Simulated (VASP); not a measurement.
# Lu2SeO2 (P-3m1) in VASP: a series of runs

The runs below take Lu2SeO2 through single point, relaxation of cell and atoms, with PBEsol.

Program: VASP 6.6.1. These are calculated values, not measurements. Logs are shortened: lines on timing, memory, paths and dates and some standing lists are left out, and cuts for length are marked.

## 1. The cell of the first run

It takes space group P-3m1 (No. 164, trigonal). Conventional cell: a = 3.698 Å, b = 3.698 Å, c = 6.602 Å, α = 90.00°, β = 90.00°, γ = 120.00°. Within 2.9 Å of Lu (site symmetry 3m) lie 4 O at 2.20 to 2.22 Å and 3 Se at 2.87 Å. Se (site symmetry -3m) has 6 Lu at 2.87 Å and 6 O at 3.26 Å and 6 Se at 3.70 Å within 3.8 Å. Within 2.9 Å of O (site symmetry 3m) lie 4 Lu at 2.20 to 2.22 Å and 3 O at 2.71 Å.

## 2. Single point, PBEsol

INCAR reads:

```
SYSTEM = Lu2SeO2
  PREC = Accurate
  ENCUT = 520
  EDIFF = 1E-7
  ISMEAR = 0
  SIGMA = 0.01
  LREAL = .False.
  LASPH = .True.
  NELM = 100
  ALGO = Normal
  ISIF = 2
  LWAVE = .False.
  LCHARG = .False.
  GGA = PS
  NBANDS = 42
```

KPOINTS reads:

```
Automatic mesh
0
Gamma
  6 6 4
  0 0 0
```

POSCAR reads:

```
Lu2SeO2
1.0
    3.6978917467      0.0000000000      0.0000000000
   -1.8489458734      3.2024681931      0.0000000000
    0.0000000000      0.0000000000      6.6022200103
Lu Se O
2 1 2
Direct
    0.3333333333      0.6666666667      0.2902474560
    0.6666666667      0.3333333333      0.7097525440
    0.0000000000      0.0000000000      0.0000000000
    0.3333333333      0.6666666667      0.6265855116
    0.6666666667      0.3333333333      0.3734144884
```

Potentials or basis: VASP PAW PBE potentials, release 64 (Lu, Se, O).

The run is started by

```console
$ cat potpaw_PBE.64/Lu/POTCAR potpaw_PBE.64/Se/POTCAR potpaw_PBE.64/O/POTCAR > POTCAR
$ mpirun -np 1 vasp_std > vasp.out
```

OUTCAR:

```text
SYSTEM = Lu2SeO2
   PREC = Accurate
   ENCUT = 520
   EDIFF = 1E-7
   ISMEAR = 0
   LREAL = .False.
   LASPH = .True.
   NELM = 100
   ISIF = 2
   GGA = PS

 ion  position               nearest neighbor table
   1  0.333  0.667  0.290-   5 2.20   5 2.20   5 2.20   4 2.22   3 2.87   3 2.87   3 2.87   2 3.50
                             2 3.50   2 3.50
   2  0.667  0.333  0.710-   4 2.20   4 2.20   4 2.20   5 2.22   3 2.87   3 2.87   3 2.87   1 3.50
                             1 3.50   1 3.50
   3  0.000  0.000  0.000-   1 2.87   2 2.87   2 2.87   1 2.87   2 2.87   1 2.87
   4  0.333  0.667  0.627-   2 2.20   2 2.20   2 2.20   1 2.22
   5  0.667  0.333  0.373-   1 2.20   1 2.20   1 2.20   2 2.22

  LATTYP: Found a hexagonal cell.
 ALAT       =     3.6978917467
 C/A-ratio  =     1.7854011049

  Lattice vectors:

 A1 = (   3.6978917467,   0.0000000000,   0.0000000000)
 A2 = (  -1.8489458734,   3.2024681931,   0.0000000000)
 A3 = (   0.0000000000,   0.0000000000,   6.6022200103)

Analysis of symmetry for initial positions (statically):
=====================================================================
 Subroutine PRICEL returns:
 Original cell was already a primitive cell.

 Routine SETGRP: Setting up the symmetry group for a
 hexagonal supercell.

 Subroutine GETGRP returns: Found 12 space group operations
 (whereof 12 operations were pure point group operations)
 out of a pool of 24 trial point group operations.

The static configuration has the point symmetry D_3d.

Analysis of symmetry for dynamics (positions and initial velocities):
=====================================================================
 Subroutine PRICEL returns:
 Original cell was already a primitive cell.

 Routine SETGRP: Setting up the symmetry group for a
 hexagonal supercell.

 Subroutine GETGRP returns: Found 12 space group operations
 (whereof 12 operations were pure point group operations)
 out of a pool of 24 trial point group operations.

The dynamic configuration has the point symmetry D_3d.

 Subroutine INISYM returns: Found 12 space group operations
 (whereof 12 operations are pure point group operations),
 and found     1 'primitive' translations

----------------------------------------------------------------------------------------

                                     Primitive cell

  volume of cell :      78.1860

  direct lattice vectors                    reciprocal lattice vectors
     3.697891747  0.000000000  0.000000000     0.270424358  0.156129576  0.000000000
    -1.848945873  3.202468193  0.000000000     0.000000000  0.312259151  0.000000000
     0.000000000  0.000000000  6.602220010     0.000000000  0.000000000  0.151464204

  length of vectors
     3.697891747  3.697891747  6.602220010     0.312259151  0.312259151  0.151464204

  position of ions in fractional coordinates (direct lattice)
     0.333333333  0.666666667  0.290247456
     0.666666667  0.333333333  0.709752544
     0.000000000  0.000000000  0.000000000
     0.333333333  0.666666667  0.626585512
     0.666666667  0.333333333  0.373414488

  ion indices of the primitive-cell ions
   primitive index   ion index
                 1           1
                 2           2
                 3           3
                 4           4
                 5           5

----------------------------------------------------------------------------------------

 KPOINTS: Automatic mesh

Automatic generation of k-mesh.
 Grid dimensions read from file:
 generate k-points for:    6    6    4

 Generating k-lattice:

  Cartesian coordinates                     Fractional coordinates (reciprocal lattice)
     0.045070726  0.026021596  0.000000000     0.166666667 -0.000000000  0.000000000
     0.000000000  0.052043192  0.000000000     0.000000000  0.166666667  0.000000000
     0.000000000  0.000000000  0.037866051     0.000000000  0.000000000  0.250000000

  Length of vectors
     0.052043192  0.052043192  0.037866051

  Shift w.r.t. Gamma in fractional coordinates (k-lattice)
     0.000000000  0.000000000  0.000000000

 Subroutine IBZKPT returns following result:
 ===========================================

 Found     24 irreducible k-points:

 Following reciprocal coordinates:
            Coordinates               Weight
  0.000000  0.000000  0.000000      1.000000
  0.166667 -0.000000  0.000000      6.000000
  0.333333  0.000000  0.000000      6.000000
  0.500000  0.000000  0.000000      3.000000
  0.166667  0.166667  0.000000      6.000000
  0.333333  0.166667  0.000000     12.000000
[... 16 lines left out ...]
  0.333333  0.166667  0.500000     12.000000
  0.333333  0.333333  0.500000      2.000000
   k-points           NKPTS =     24   k-points in BZ     NKDIM =     24   number of bands    NBANDS=     42
   number of dos      NEDOS =    301   number of ions     NIONS =      5
   total plane-waves  NPLWV =  39200
   dimension x,y,z NGX =    28 NGY =   28 NGZ =   50
   dimension x,y,z NGXF=    56 NGYF=   56 NGZF=  100
   ions per type =               2   1   2
   NGX,Y,Z   is equivalent  to a cutoff of  12.59, 12.59, 12.59 a.u.
   NGXF,Y,Z  is equivalent  to a cutoff of  25.18, 25.18, 25.18 a.u.
 SYSTEM =  Lu2SeO2
   PREC   = accura    normal or accurate (medium, high low for compatibility)
   ISTART =      0    job   : 0-new  1-cont  2-samecut
   ICHARG =      2    charge: 1-file 2-atom 10-const
   ISPIN  =      1    spin polarized calculation?
   LNONCOLLINEAR =      F non collinear calculations
   LSORBIT =      F    spin-orbit coupling
   LASPH  =      T    aspherical Exc in radial PAW
   ENCUT  =  520.0 eV  38.22 Ry    6.18 a.u.   6.88  6.88 12.28*2*pi/ulx,y,z
   NELM   =    100;   NELMIN=  2; NELMDL= -5     # of ELM steps
   EDIFF  = 0.1E-06   stopping-criterion for ELM
   LREAL  =      F    real-space projection
   EDIFFG = 0.1E-05   stopping-criterion for IOM
   NSW    =      0    number of steps for IOM
   IBRION =     -1    ionic relax: 0-MD 1-quasi-New 2-CG
   NFREE  =      0    steps in history (QN), initial steepest desc. (CG)
   ISIF   =      2    stress and relaxation
   ISYM   =      2    0-nonsym 1-usesym 2-fastsym
   POTIM  = 0.5000    time-step for ionic-motion
   TEBEG  =    0.0;   TEEND  =   0.0 temperature during run
   PSTRESS=    0.0 pullay stress
   NELECT =      68.0000    total number of electrons
   NUPDOWN=      -1.0000    fix difference up-down
   EMIN   =  10.00;   EMAX   =-10.00  energy-range for DOS
   EFERMI =   0.00;   METHOD = LEGACY
   ISMEAR =     0;   SIGMA  =   0.01  broadening in eV -4-tet -1-fermi 0-gaus
   EFERMI_NEDOS =   21; number of points for ismear=-14 and -15
   IALGO  =     38    algorithm
   IMIX   =      4    mixing-type and parameters
     AMIX     =   0.40;   BMIX     =  1.00
     AMIX_MAG =   1.60;   BMIX_MAG =  1.00
  volume/ion in A,a.u.               =      15.64       105.53
  Fermi-wavevector in a.u.,A,eV,Ry     =   1.562673  2.953024 33.224708  2.441947
  Thomas-Fermi vector in A             =   2.665557
   LORBIT       =      0    0 simple, 1 ext, 2 COOP (PROOUT), +10 PAW based schemes
   GGA     = PS    functional components
   LHFCALC =     F    Hartree Fock is set to
   AEXX    =    0.0000 exact exchange contribution
   IVDW    =     0    specifies the selected vdW correction
   LEPSILON=     F    determine dielectric tensor
   LRPA    =     F    only Hartree local field effects (RPA)
 non-spin polarized calculation
 Gauss-broadening in eV      SIGMA  =   0.01
  energy-cutoff  :      520.00
  volume of cell :       78.19
 maximum number of plane-waves:      2124
   NGX = 13   NGY = 13   NGZ = 25

 number of electron      67.9999992 magnetization

 Free energy of the ion-electron system (eV)
  ---------------------------------------------------
  ext. energy  EPLUGINS =         0.00000000
  ---------------------------------------------------
  free energy    TOTEN  =       -39.60102243 eV

  energy without entropy =      -39.60102243  energy(sigma->0) =      -39.60102243

 E-fermi :   3.5575     XC(G=0): -11.6335

 val. band max:        3.4859981643   @ k =   0.0000   0.0000   0.5000
 cond. band min:       5.4879436670   @ k =   0.0000   0.0000   0.0000
 fundamental gap:      2.0019455027
 Fermi energy:         3.5574807537

 k-point     1 :       0.0000    0.0000    0.0000
  band No.  band energies     occupation
      1     -51.5899      2.00000
      2     -51.5724      2.00000
      3     -22.7063      2.00000
      4     -22.3019      2.00000
      5     -22.3019      2.00000
      6     -22.2432      2.00000
[... 34 lines left out ...]
     41       9.0756      0.00000
     42      10.2209      0.00000

 k-point     2 :       0.1667   -0.0000    0.0000
  band No.  band energies     occupation
      1     -51.5863      2.00000
      2     -51.5709      2.00000
      3     -22.7003      2.00000
      4     -22.4316      2.00000
      5     -22.3246      2.00000
      6     -22.3230      2.00000
[... 34 lines left out ...]
     41       9.2764      0.00000
     42      10.1361      0.00000

 k-point     3 :       0.3333    0.0000    0.0000
  band No.  band energies     occupation
      1     -51.5785      2.00000
      2     -51.5684      2.00000
      3     -22.7491      2.00000
      4     -22.6615      2.00000
      5     -22.3895      2.00000
      6     -22.3681      2.00000
[... 34 lines left out ...]
     41       9.7166      0.00000
     42      10.3153      0.00000

 k-point     4 :       0.5000    0.0000    0.0000
  band No.  band energies     occupation
      1     -51.5738      2.00000
      2     -51.5680      2.00000
      3     -22.7939      2.00000
      4     -22.7831      2.00000
      5     -22.3891      2.00000
      6     -22.3635      2.00000
[... 844 lines left out ...]
     41       9.5795      0.00000
     42      10.0293      0.00000

 k-point    23 :       0.3333    0.1667    0.5000
  band No.  band energies     occupation
      1     -51.5736      2.00000
      2     -51.5681      2.00000
      3     -22.7836      2.00000
      4     -22.7419      2.00000
      5     -22.4378      2.00000
      6     -22.3630      2.00000
[... 34 lines left out ...]
     41      10.2139      0.00000
     42      10.3555      0.00000

 k-point    24 :       0.3333    0.3333    0.5000
  band No.  band energies     occupation
      1     -51.5696      2.00000
      2     -51.5696      2.00000
      3     -22.7606      2.00000
      4     -22.7606      2.00000
      5     -22.5055      2.00000
      6     -22.4160      2.00000
[... 34 lines left out ...]
     41      10.4440      0.00000
     42      10.7707      0.00000

------------------------ aborting loop because EDIFF is reached ----------------------------------------

  FORCE on cell =-STRESS in cart. coord.  units (eV):
  Direction    XX          YY          ZZ          XY          YZ          ZX
  --------------------------------------------------------------------------------------
  -------------------------------------------------------------------------------------
  Total        1.3997629      1.3997629      1.3982706     -0.0000000     -0.0000000      0.0000000
  in kB       28.6837579     28.6837579     28.6531782     -0.0000000     -0.0000000      0.0000000
  external PRESSURE =      28.6735646 kB  Pullay stress =       0.0000000 kB

 VOLUME and BASIS-vectors are now :
 -----------------------------------------------------------------------------
  energy-cutoff  :      520.00
  volume of cell :       78.19
      direct lattice vectors                 reciprocal lattice vectors
     3.697891747  0.000000000  0.000000000     0.270424358  0.156129576  0.000000000
    -1.848945873  3.202468193  0.000000000     0.000000000  0.312259151  0.000000000
     0.000000000  0.000000000  6.602220010     0.000000000  0.000000000  0.151464204

 POSITION                                       TOTAL-FORCE (eV/Angst)
 -----------------------------------------------------------------------------------
     -0.00000      2.13498      1.91628         0.000000     -0.000000     -0.083304
      1.84895      1.06749      4.68594        -0.000000      0.000000      0.083304
      0.00000      0.00000      0.00000        -0.000000     -0.000000      0.000000
     -0.00000      2.13498      4.13686         0.000000     -0.000000      0.015159
      1.84895      1.06749      2.46536        -0.000000      0.000000     -0.015159
 -----------------------------------------------------------------------------------
    total drift:                                0.000000      0.000000      0.000000

  FREE ENERGIE OF THE ION-ELECTRON SYSTEM (eV)
  ---------------------------------------------------
  free  energy   TOTEN  =       -39.6010224254 eV

  energy  without entropy=      -39.6010224254  energy(sigma->0) =      -39.60102243
```

Run time: 1.9 min. Hardware: 1 thread of Intel Xeon Platinum 8488C (Sapphire Rapids), shared host; peak memory 0.23 GiB.

Results:

- Free energy: -39.6010 eV
- Pressure: 2.9 GPa
- Largest force: 0.083 eV/Å
- Band gap on the k mesh: 2.00 eV (least direct gap 2.10 eV)

Forces in eV/Å, atoms in the order of the input:
```
Lu   0.000  0.000 -0.083
Lu   0.000  0.000  0.083
Se   0.000  0.000  0.000
O    0.000  0.000  0.015
O    0.000  0.000 -0.015
```

Caveat: the PAW data sets were made with another functional, which shifts forces and pressure a little; spin-orbit coupling is left out, which moves the levels of the heavy elements.

(Continued in part 2 of 2.)
